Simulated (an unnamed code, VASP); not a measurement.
# GaSb in two plane-wave programs, part 2 of 4

Wanted: the spread between two codes on one cell, functional and k mesh. The structure shown is the end of the unnamed-code relaxation below.

VASP 6.6.1 and the unnamed code.

So far: The structure; the unnamed code: relaxation, LDA.

## 3. VASP: single point, LDA, pair 1

Level of this step: LDA; plane waves and PAW (Ga_d, Sb) (VASP).

The same cell, functional (in two slightly different forms), mesh and smearing now go to VASP, with its own data sets.

Lines of VASP's logs that name or quote its potential files are left out.

Contents of INCAR:

```
SYSTEM = GaSb
PREC = Accurate
ENCUT = 500
EDIFF = 1E-06
NELM = 120
ISMEAR = 0
SIGMA = 0.015
LREAL = .FALSE.
ALGO = Normal
GGA = CA
NBANDS = 15
LORBIT = 11
LWAVE = .FALSE.
LCHARG = .FALSE.
ISIF = 2
ISYM = 2
LASPH = .TRUE.
GGA_COMPAT = .FALSE.
EFERMI = MIDGAP
KPAR = 2
```

Contents of POSCAR:

```
GaSb
1.0
    0.0309119429      3.0541393168      2.9970086554
    3.0541393168      0.0309119429      2.9970086554
    3.0850512597      3.0850512597      0.0000000000
Ga Sb
1 1
Direct
    0.9985142204      0.9985142204      0.0015205179
    0.7514857796      0.7514857796      0.7484794821
```

Contents of KPOINTS:

```
Points of the shifted mesh
1728
Reciprocal
 0.0416666667  0.0416666667  0.0416666667 1
 0.0416666667  0.0416666667  0.1250000000 1
 0.0416666667  0.0416666667  0.2083333333 1
 0.0416666667  0.0416666667  0.2916666667 1
 0.0416666667  0.0416666667  0.3750000000 1
 0.0416666667  0.0416666667  0.4583333333 1
 0.0416666667  0.0416666667  0.5416666667 1
 0.0416666667  0.0416666667  0.6250000000 1
 0.0416666667  0.0416666667  0.7083333333 1
 0.0416666667  0.0416666667  0.7916666667 1
 0.0416666667  0.0416666667  0.8750000000 1
 0.0416666667  0.0416666667  0.9583333333 1
 0.0416666667  0.1250000000  0.0416666667 1
 0.0416666667  0.1250000000  0.1250000000 1
 0.0416666667  0.1250000000  0.2083333333 1
 0.0416666667  0.1250000000  0.2916666667 1
 0.0416666667  0.1250000000  0.3750000000 1
 0.0416666667  0.1250000000  0.4583333333 1
 0.0416666667  0.1250000000  0.5416666667 1
 0.0416666667  0.1250000000  0.6250000000 1
 0.0416666667  0.1250000000  0.7083333333 1
 0.0416666667  0.1250000000  0.7916666667 1
 0.0416666667  0.1250000000  0.8750000000 1
 0.0416666667  0.1250000000  0.9583333333 1
 0.0416666667  0.2083333333  0.0416666667 1
 0.0416666667  0.2083333333  0.1250000000 1
 0.0416666667  0.2083333333  0.2083333333 1
 0.0416666667  0.2083333333  0.2916666667 1
 0.0416666667  0.2083333333  0.3750000000 1
 0.0416666667  0.2083333333  0.4583333333 1
 0.0416666667  0.2083333333  0.5416666667 1
 0.0416666667  0.2083333333  0.6250000000 1
 0.0416666667  0.2083333333  0.7083333333 1
 0.0416666667  0.2083333333  0.7916666667 1
 0.0416666667  0.2083333333  0.8750000000 1
 0.0416666667  0.2083333333  0.9583333333 1
 0.0416666667  0.2916666667  0.0416666667 1
 0.0416666667  0.2916666667  0.1250000000 1
 0.0416666667  0.2916666667  0.2083333333 1
 0.0416666667  0.2916666667  0.2916666667 1
 0.0416666667  0.2916666667  0.3750000000 1
 0.0416666667  0.2916666667  0.4583333333 1
 0.0416666667  0.2916666667  0.5416666667 1
 0.0416666667  0.2916666667  0.6250000000 1
 0.0416666667  0.2916666667  0.7083333333 1
 0.0416666667  0.2916666667  0.7916666667 1
 0.0416666667  0.2916666667  0.8750000000 1
 0.0416666667  0.2916666667  0.9583333333 1
 0.0416666667  0.3750000000  0.0416666667 1
 0.0416666667  0.3750000000  0.1250000000 1
 0.0416666667  0.3750000000  0.2083333333 1
 0.0416666667  0.3750000000  0.2916666667 1
 0.0416666667  0.3750000000  0.3750000000 1
 0.0416666667  0.3750000000  0.4583333333 1
 0.0416666667  0.3750000000  0.5416666667 1
 0.0416666667  0.3750000000  0.6250000000 1
 0.0416666667  0.3750000000  0.7083333333 1
 0.0416666667  0.3750000000  0.7916666667 1
 0.0416666667  0.3750000000  0.8750000000 1
 0.0416666667  0.3750000000  0.9583333333 1
 0.0416666667  0.4583333333  0.0416666667 1
 0.0416666667  0.4583333333  0.1250000000 1
 0.0416666667  0.4583333333  0.2083333333 1
 0.0416666667  0.4583333333  0.2916666667 1
 0.0416666667  0.4583333333  0.3750000000 1
 0.0416666667  0.4583333333  0.4583333333 1
 0.0416666667  0.4583333333  0.5416666667 1
 0.0416666667  0.4583333333  0.6250000000 1
 0.0416666667  0.4583333333  0.7083333333 1
 0.0416666667  0.4583333333  0.7916666667 1
 0.0416666667  0.4583333333  0.8750000000 1
 0.0416666667  0.4583333333  0.9583333333 1
 0.0416666667  0.5416666667  0.0416666667 1
 0.0416666667  0.5416666667  0.1250000000 1
 0.0416666667  0.5416666667  0.2083333333 1
 0.0416666667  0.5416666667  0.2916666667 1
 0.0416666667  0.5416666667  0.3750000000 1
 0.0416666667  0.5416666667  0.4583333333 1
 0.0416666667  0.5416666667  0.5416666667 1
 0.0416666667  0.5416666667  0.6250000000 1
 0.0416666667  0.5416666667  0.7083333333 1
 0.0416666667  0.5416666667  0.7916666667 1
 0.0416666667  0.5416666667  0.8750000000 1
 0.0416666667  0.5416666667  0.9583333333 1
 0.0416666667  0.6250000000  0.0416666667 1
 0.0416666667  0.6250000000  0.1250000000 1
 0.0416666667  0.6250000000  0.2083333333 1
 0.0416666667  0.6250000000  0.2916666667 1
 0.0416666667  0.6250000000  0.3750000000 1
 0.0416666667  0.6250000000  0.4583333333 1
 0.0416666667  0.6250000000  0.5416666667 1
 0.0416666667  0.6250000000  0.6250000000 1
 0.0416666667  0.6250000000  0.7083333333 1
 0.0416666667  0.6250000000  0.7916666667 1
 0.0416666667  0.6250000000  0.8750000000 1
 0.0416666667  0.6250000000  0.9583333333 1
 0.0416666667  0.7083333333  0.0416666667 1
 0.0416666667  0.7083333333  0.1250000000 1
 0.0416666667  0.7083333333  0.2083333333 1
 0.0416666667  0.7083333333  0.2916666667 1
 0.0416666667  0.7083333333  0.3750000000 1
 0.0416666667  0.7083333333  0.4583333333 1
 0.0416666667  0.7083333333  0.5416666667 1
 0.0416666667  0.7083333333  0.6250000000 1
 0.0416666667  0.7083333333  0.7083333333 1
 0.0416666667  0.7083333333  0.7916666667 1
 0.0416666667  0.7083333333  0.8750000000 1
 0.0416666667  0.7083333333  0.9583333333 1
 0.0416666667  0.7916666667  0.0416666667 1
 0.0416666667  0.7916666667  0.1250000000 1
 0.0416666667  0.7916666667  0.2083333333 1
 0.0416666667  0.7916666667  0.2916666667 1
[... 1390 lines left out ...]
 0.8750000000  0.4583333333  0.1250000000 1
 0.8750000000  0.4583333333  0.2083333333 1
 0.8750000000  0.4583333333  0.2916666667 1
 0.8750000000  0.4583333333  0.3750000000 1
 0.8750000000  0.4583333333  0.4583333333 1
 0.8750000000  0.4583333333  0.5416666667 1
 0.8750000000  0.4583333333  0.6250000000 1
 0.8750000000  0.4583333333  0.7083333333 1
 0.8750000000  0.4583333333  0.7916666667 1
 0.8750000000  0.4583333333  0.8750000000 1
 0.8750000000  0.4583333333  0.9583333333 1
 0.8750000000  0.5416666667  0.0416666667 1
 0.8750000000  0.5416666667  0.1250000000 1
 0.8750000000  0.5416666667  0.2083333333 1
 0.8750000000  0.5416666667  0.2916666667 1
 0.8750000000  0.5416666667  0.3750000000 1
 0.8750000000  0.5416666667  0.4583333333 1
 0.8750000000  0.5416666667  0.5416666667 1
 0.8750000000  0.5416666667  0.6250000000 1
 0.8750000000  0.5416666667  0.7083333333 1
 0.8750000000  0.5416666667  0.7916666667 1
 0.8750000000  0.5416666667  0.8750000000 1
 0.8750000000  0.5416666667  0.9583333333 1
 0.8750000000  0.6250000000  0.0416666667 1
 0.8750000000  0.6250000000  0.1250000000 1
 0.8750000000  0.6250000000  0.2083333333 1
 0.8750000000  0.6250000000  0.2916666667 1
 0.8750000000  0.6250000000  0.3750000000 1
 0.8750000000  0.6250000000  0.4583333333 1
 0.8750000000  0.6250000000  0.5416666667 1
 0.8750000000  0.6250000000  0.6250000000 1
 0.8750000000  0.6250000000  0.7083333333 1
 0.8750000000  0.6250000000  0.7916666667 1
 0.8750000000  0.6250000000  0.8750000000 1
 0.8750000000  0.6250000000  0.9583333333 1
 0.8750000000  0.7083333333  0.0416666667 1
 0.8750000000  0.7083333333  0.1250000000 1
 0.8750000000  0.7083333333  0.2083333333 1
 0.8750000000  0.7083333333  0.2916666667 1
 0.8750000000  0.7083333333  0.3750000000 1
 0.8750000000  0.7083333333  0.4583333333 1
 0.8750000000  0.7083333333  0.5416666667 1
 0.8750000000  0.7083333333  0.6250000000 1
 0.8750000000  0.7083333333  0.7083333333 1
 0.8750000000  0.7083333333  0.7916666667 1
 0.8750000000  0.7083333333  0.8750000000 1
 0.8750000000  0.7083333333  0.9583333333 1
 0.8750000000  0.7916666667  0.0416666667 1
 0.8750000000  0.7916666667  0.1250000000 1
 0.8750000000  0.7916666667  0.2083333333 1
 0.8750000000  0.7916666667  0.2916666667 1
 0.8750000000  0.7916666667  0.3750000000 1
 0.8750000000  0.7916666667  0.4583333333 1
 0.8750000000  0.7916666667  0.5416666667 1
 0.8750000000  0.7916666667  0.6250000000 1
 0.8750000000  0.7916666667  0.7083333333 1
 0.8750000000  0.7916666667  0.7916666667 1
 0.8750000000  0.7916666667  0.8750000000 1
 0.8750000000  0.7916666667  0.9583333333 1
 0.8750000000  0.8750000000  0.0416666667 1
 0.8750000000  0.8750000000  0.1250000000 1
 0.8750000000  0.8750000000  0.2083333333 1
 0.8750000000  0.8750000000  0.2916666667 1
 0.8750000000  0.8750000000  0.3750000000 1
 0.8750000000  0.8750000000  0.4583333333 1
 0.8750000000  0.8750000000  0.5416666667 1
 0.8750000000  0.8750000000  0.6250000000 1
 0.8750000000  0.8750000000  0.7083333333 1
 0.8750000000  0.8750000000  0.7916666667 1
 0.8750000000  0.8750000000  0.8750000000 1
 0.8750000000  0.8750000000  0.9583333333 1
 0.8750000000  0.9583333333  0.0416666667 1
 0.8750000000  0.9583333333  0.1250000000 1
 0.8750000000  0.9583333333  0.2083333333 1
 0.8750000000  0.9583333333  0.2916666667 1
 0.8750000000  0.9583333333  0.3750000000 1
 0.8750000000  0.9583333333  0.4583333333 1
 0.8750000000  0.9583333333  0.5416666667 1
 0.8750000000  0.9583333333  0.6250000000 1
 0.8750000000  0.9583333333  0.7083333333 1
 0.8750000000  0.9583333333  0.7916666667 1
 0.8750000000  0.9583333333  0.8750000000 1
 0.8750000000  0.9583333333  0.9583333333 1
 0.9583333333  0.0416666667  0.0416666667 1
 0.9583333333  0.0416666667  0.1250000000 1
 0.9583333333  0.0416666667  0.2083333333 1
 0.9583333333  0.0416666667  0.2916666667 1
 0.9583333333  0.0416666667  0.3750000000 1
 0.9583333333  0.0416666667  0.4583333333 1
 0.9583333333  0.0416666667  0.5416666667 1
 0.9583333333  0.0416666667  0.6250000000 1
 0.9583333333  0.0416666667  0.7083333333 1
 0.9583333333  0.0416666667  0.7916666667 1
 0.9583333333  0.0416666667  0.8750000000 1
 0.9583333333  0.0416666667  0.9583333333 1
 0.9583333333  0.1250000000  0.0416666667 1
 0.9583333333  0.1250000000  0.1250000000 1
 0.9583333333  0.1250000000  0.2083333333 1
 0.9583333333  0.1250000000  0.2916666667 1
 0.9583333333  0.1250000000  0.3750000000 1
 0.9583333333  0.1250000000  0.4583333333 1
 0.9583333333  0.1250000000  0.5416666667 1
 0.9583333333  0.1250000000  0.6250000000 1
 0.9583333333  0.1250000000  0.7083333333 1
 0.9583333333  0.1250000000  0.7916666667 1
 0.9583333333  0.1250000000  0.8750000000 1
 0.9583333333  0.1250000000  0.9583333333 1
 0.9583333333  0.2083333333  0.0416666667 1
 0.9583333333  0.2083333333  0.1250000000 1
 0.9583333333  0.2083333333  0.2083333333 1
 0.9583333333  0.2083333333  0.2916666667 1
 0.9583333333  0.2083333333  0.3750000000 1
 0.9583333333  0.2083333333  0.4583333333 1
 0.9583333333  0.2083333333  0.5416666667 1
 0.9583333333  0.2083333333  0.6250000000 1
 0.9583333333  0.2083333333  0.7083333333 1
 0.9583333333  0.2083333333  0.7916666667 1
 0.9583333333  0.2083333333  0.8750000000 1
 0.9583333333  0.2083333333  0.9583333333 1
 0.9583333333  0.2916666667  0.0416666667 1
 0.9583333333  0.2916666667  0.1250000000 1
 0.9583333333  0.2916666667  0.2083333333 1
 0.9583333333  0.2916666667  0.2916666667 1
 0.9583333333  0.2916666667  0.3750000000 1
 0.9583333333  0.2916666667  0.4583333333 1
 0.9583333333  0.2916666667  0.5416666667 1
 0.9583333333  0.2916666667  0.6250000000 1
 0.9583333333  0.2916666667  0.7083333333 1
 0.9583333333  0.2916666667  0.7916666667 1
 0.9583333333  0.2916666667  0.8750000000 1
 0.9583333333  0.2916666667  0.9583333333 1
 0.9583333333  0.3750000000  0.0416666667 1
 0.9583333333  0.3750000000  0.1250000000 1
 0.9583333333  0.3750000000  0.2083333333 1
 0.9583333333  0.3750000000  0.2916666667 1
 0.9583333333  0.3750000000  0.3750000000 1
 0.9583333333  0.3750000000  0.4583333333 1
 0.9583333333  0.3750000000  0.5416666667 1
 0.9583333333  0.3750000000  0.6250000000 1
 0.9583333333  0.3750000000  0.7083333333 1
 0.9583333333  0.3750000000  0.7916666667 1
 0.9583333333  0.3750000000  0.8750000000 1
 0.9583333333  0.3750000000  0.9583333333 1
 0.9583333333  0.4583333333  0.0416666667 1
 0.9583333333  0.4583333333  0.1250000000 1
 0.9583333333  0.4583333333  0.2083333333 1
 0.9583333333  0.4583333333  0.2916666667 1
 0.9583333333  0.4583333333  0.3750000000 1
 0.9583333333  0.4583333333  0.4583333333 1
 0.9583333333  0.4583333333  0.5416666667 1
 0.9583333333  0.4583333333  0.6250000000 1
 0.9583333333  0.4583333333  0.7083333333 1
 0.9583333333  0.4583333333  0.7916666667 1
 0.9583333333  0.4583333333  0.8750000000 1
 0.9583333333  0.4583333333  0.9583333333 1
 0.9583333333  0.5416666667  0.0416666667 1
 0.9583333333  0.5416666667  0.1250000000 1
 0.9583333333  0.5416666667  0.2083333333 1
 0.9583333333  0.5416666667  0.2916666667 1
 0.9583333333  0.5416666667  0.3750000000 1
 0.9583333333  0.5416666667  0.4583333333 1
 0.9583333333  0.5416666667  0.5416666667 1
 0.9583333333  0.5416666667  0.6250000000 1
 0.9583333333  0.5416666667  0.7083333333 1
 0.9583333333  0.5416666667  0.7916666667 1
 0.9583333333  0.5416666667  0.8750000000 1
 0.9583333333  0.5416666667  0.9583333333 1
 0.9583333333  0.6250000000  0.0416666667 1
 0.9583333333  0.6250000000  0.1250000000 1
 0.9583333333  0.6250000000  0.2083333333 1
 0.9583333333  0.6250000000  0.2916666667 1
 0.9583333333  0.6250000000  0.3750000000 1
 0.9583333333  0.6250000000  0.4583333333 1
 0.9583333333  0.6250000000  0.5416666667 1
 0.9583333333  0.6250000000  0.6250000000 1
 0.9583333333  0.6250000000  0.7083333333 1
 0.9583333333  0.6250000000  0.7916666667 1
 0.9583333333  0.6250000000  0.8750000000 1
 0.9583333333  0.6250000000  0.9583333333 1
 0.9583333333  0.7083333333  0.0416666667 1
 0.9583333333  0.7083333333  0.1250000000 1
 0.9583333333  0.7083333333  0.2083333333 1
 0.9583333333  0.7083333333  0.2916666667 1
 0.9583333333  0.7083333333  0.3750000000 1
 0.9583333333  0.7083333333  0.4583333333 1
 0.9583333333  0.7083333333  0.5416666667 1
 0.9583333333  0.7083333333  0.6250000000 1
 0.9583333333  0.7083333333  0.7083333333 1
 0.9583333333  0.7083333333  0.7916666667 1
 0.9583333333  0.7083333333  0.8750000000 1
 0.9583333333  0.7083333333  0.9583333333 1
 0.9583333333  0.7916666667  0.0416666667 1
 0.9583333333  0.7916666667  0.1250000000 1
 0.9583333333  0.7916666667  0.2083333333 1
 0.9583333333  0.7916666667  0.2916666667 1
 0.9583333333  0.7916666667  0.3750000000 1
 0.9583333333  0.7916666667  0.4583333333 1
 0.9583333333  0.7916666667  0.5416666667 1
 0.9583333333  0.7916666667  0.6250000000 1
 0.9583333333  0.7916666667  0.7083333333 1
 0.9583333333  0.7916666667  0.7916666667 1
 0.9583333333  0.7916666667  0.8750000000 1
 0.9583333333  0.7916666667  0.9583333333 1
 0.9583333333  0.8750000000  0.0416666667 1
 0.9583333333  0.8750000000  0.1250000000 1
 0.9583333333  0.8750000000  0.2083333333 1
 0.9583333333  0.8750000000  0.2916666667 1
 0.9583333333  0.8750000000  0.3750000000 1
 0.9583333333  0.8750000000  0.4583333333 1
 0.9583333333  0.8750000000  0.5416666667 1
 0.9583333333  0.8750000000  0.6250000000 1
 0.9583333333  0.8750000000  0.7083333333 1
 0.9583333333  0.8750000000  0.7916666667 1
 0.9583333333  0.8750000000  0.8750000000 1
 0.9583333333  0.8750000000  0.9583333333 1
 0.9583333333  0.9583333333  0.0416666667 1
 0.9583333333  0.9583333333  0.1250000000 1
 0.9583333333  0.9583333333  0.2083333333 1
 0.9583333333  0.9583333333  0.2916666667 1
 0.9583333333  0.9583333333  0.3750000000 1
 0.9583333333  0.9583333333  0.4583333333 1
 0.9583333333  0.9583333333  0.5416666667 1
 0.9583333333  0.9583333333  0.6250000000 1
 0.9583333333  0.9583333333  0.7083333333 1
 0.9583333333  0.9583333333  0.7916666667 1
 0.9583333333  0.9583333333  0.8750000000 1
 0.9583333333  0.9583333333  0.9583333333 1
```

The projector-augmented-wave data sets are Ga_d and Sb (LDA family, release 64).

Run with:

```console
$ mpirun -np 2 vasp_std
```

The log of the run:

```text
[banner, memory and clock lines left out]
running    2 mpi-ranks, on    1 nodes
 distrk:  each k-point on    1 cores,    2 groups
 distr:  one band on    1 cores,    1 groups

 POSCAR found type information on POSCAR GaSb
 POSCAR found :  2 types and       2 ions
 LDA part: xc-table for (Slater(with rela. corr.)+CA(PZ))
 , standard interpolation
 POSCAR, INCAR and KPOINTS ok, starting setup
 FFT: planning ... GRIDC
 FFT: planning ... GRID_SOFT
 FFT: planning ... GRID
 WAVECAR not read
 entering main loop
       N       E                     dE             d eps       ncg     rms          rms(c)
DAV:   1     0.808116558924E+02    0.80812E+02   -0.85078E+03 52432   0.145E+03
DAV:   2    -0.247835541943E+01   -0.83290E+02   -0.80439E+02 60933   0.301E+02
DAV:   3    -0.868092073859E+01   -0.62026E+01   -0.61811E+01 61696   0.680E+01
DAV:   4    -0.879275704713E+01   -0.11184E+00   -0.11182E+00 64559   0.103E+01
DAV:   5    -0.879546929009E+01   -0.27122E-02   -0.27122E-02 66571   0.141E+00    0.338E+00
DAV:   6    -0.870582899003E+01    0.89640E-01   -0.75559E-02 76715   0.446E+00    0.196E+00
DAV:   7    -0.866973179356E+01    0.36097E-01   -0.52174E-02 59659   0.184E+00    0.293E-01
DAV:   8    -0.866946599406E+01    0.26580E-03   -0.48140E-03 65751   0.853E-01    0.975E-02
DAV:   9    -0.866954230913E+01   -0.76315E-04   -0.34756E-04 61016   0.166E-01    0.388E-02
DAV:  10    -0.866953545047E+01    0.68587E-05   -0.18088E-05 67704   0.374E-02    0.135E-02
DAV:  11    -0.866953774938E+01   -0.22989E-05   -0.43412E-06 59491   0.193E-02    0.505E-03
DAV:  12    -0.866953772271E+01    0.26675E-07   -0.19883E-07 38814   0.352E-03
   1 F= -.86695377E+01 E0= -.86695377E+01  d E =-.808617-100
```

Hardware: 2 MPI ranks of Intel Xeon 6975P-C (Granite Rapids), shared host.

Parts of OUTCAR (step 3):

```text
ion  position               nearest neighbor table
   1  0.999  0.999  0.002-   2 2.62   2 2.62   2 2.64   2 2.64
   2  0.751  0.751  0.748-   1 2.62   1 2.62   1 2.64   1 2.64

  LATTYP: Found a body centered orthorhombic cell.
 ALAT       =     4.2754891543
 B/A-ratio  =     1.0204496315
 C/A-ratio  =     1.4019488986

 Subroutine GETGRP returns: Found  2 space group operations
 (whereof  2 operations were pure point group operations)

The static configuration has the point symmetry C_1h.

   k-points           NKPTS =   1728   k-points in BZ     NKDIM =   1728   number of bands    NBANDS=     15

   dimension x,y,z NGX =    32 NGY =   32 NGZ =   32
   dimension x,y,z NGXF=    64 NGYF=   64 NGZF=   64

   ENCUT  =  500.0 eV  36.75 Ry    6.06 a.u.   7.80  7.80  7.95*2*pi/ulx,y,z

   NELECT =      18.0000    total number of electrons

 k-points in reciprocal lattice and weights: Points of the shifted mesh
   0.04166667  0.04166667  0.04166667       0.001
   0.04166667  0.04166667  0.12500000       0.001
   0.04166667  0.04166667  0.20833333       0.001
   0.04166667  0.04166667  0.29166667       0.001
   0.04166667  0.04166667  0.37500000       0.001
   0.04166667  0.04166667  0.45833333       0.001
   0.04166667  0.04166667  0.54166667       0.001
   0.04166667  0.04166667  0.62500000       0.001
   0.04166667  0.04166667  0.70833333       0.001
[...]
0.95833333  0.95833333  0.87500000       0.001
   0.95833333  0.95833333  0.95833333       0.001

 average (electrostatic) potential at core
       1 -66.6721       2 -88.4402

 E-fermi :   5.1548

 k-point     1 :       0.0417    0.0417    0.0417
  band No.  band energies     occupation
    ...
      5     -10.2118      2.00000
      6      -6.7396      2.00000
      7       4.2434      2.00000
      8       4.9042      2.00000
      9       4.9325      2.00000
     10       5.4822      0.00000
     11       7.6509      0.00000
     12       7.7012      0.00000
     13       7.8206      0.00000
     14      10.6707      0.00000
    ...

 k-point     2 :       0.0417    0.0417    0.1250
  band No.  band energies     occupation
    ...
      5     -10.2121      2.00000
      6      -6.6453      2.00000
      7       3.1968      2.00000
      8       4.5486      2.00000
      9       4.8645      2.00000
     10       6.0953      0.00000
     11       7.8923      0.00000
     12       7.9112      0.00000
     13       8.1403      0.00000
     14      11.1591      0.00000
    ...

 k-point     3 :       0.0417    0.0417    0.2083
  band No.  band energies     occupation
    ...
      5     -10.2123      2.00000
      6      -6.4124      2.00000
      7       1.8522      2.00000
      8       4.1710      2.00000
      9       4.5951      2.00000
     10       6.1558      0.00000
     11       8.2306      0.00000
     12       8.4024      0.00000
     13       9.0522      0.00000
     14      11.9186      0.00000
    ...

  Total       -0.2280663     -0.2280663      0.0601424     -0.2920681     -0.0023164     -0.0023164
  in kB       -6.5361281     -6.5361281      1.7236152     -8.3703487     -0.0663858     -0.0663851
  external PRESSURE =      -3.7828803 kB  Pullay stress =       0.0000000 kB

  energy-cutoff  :      500.00
  volume of cell :       55.91
      direct lattice vectors                 reciprocal lattice vectors
     0.030911943  3.054139317  2.997008655    -0.165386171  0.165386171  0.166833018
     3.054139317  0.030911943  2.997008655     0.165386171 -0.165386171  0.166833018
     3.085051260  3.085051260  0.000000000     0.162071861  0.162071861 -0.166833018

 POSITION                                       TOTAL-FORCE (eV/Angst)
 -----------------------------------------------------------------------------------
      3.08516      3.08516      5.98511        -0.000126     -0.000126     -0.000826
      4.62747      4.62747      4.50442         0.000126      0.000126      0.000826
 -----------------------------------------------------------------------------------
    total drift:                                0.000004      0.000004     -0.001293

  FREE ENERGIE OF THE ION-ELECTRON SYSTEM (eV)
  ---------------------------------------------------
  free  energy   TOTEN  =        -8.6695377227 eV

  energy  without entropy=       -8.6695377227  energy(sigma->0) =       -8.66953772

 total charge
# of ion       s       p       d       tot
------------------------------------------
    1        0.921   0.789   9.965  11.675
    2        1.138   1.356   0.031   2.524
--------------------------------------------------
tot          2.059   2.145   9.996  14.199

[... 3 further parts left out ...]
```

The run ends at a pressure of -0.38 GPa, with forces up to 8.5e-4 eV/Å.

(Part 2 of 4 ends here.)

[Lines on the potential files, build, host, timing and source positions are cut from VASP's logs without a mark.]

[Logs are printed without paths, hosts, clocks, repeated set-up lines and the standing remarks that a program may print on its own settings, such as how far it seeks lower states.]

[Hosts, paths, dates, database ids (printed as entryN), source tags and the programs' standing remarks are cut or masked in the printed files.]

[VASP runs that did not converge can be left out without a line of their own.]
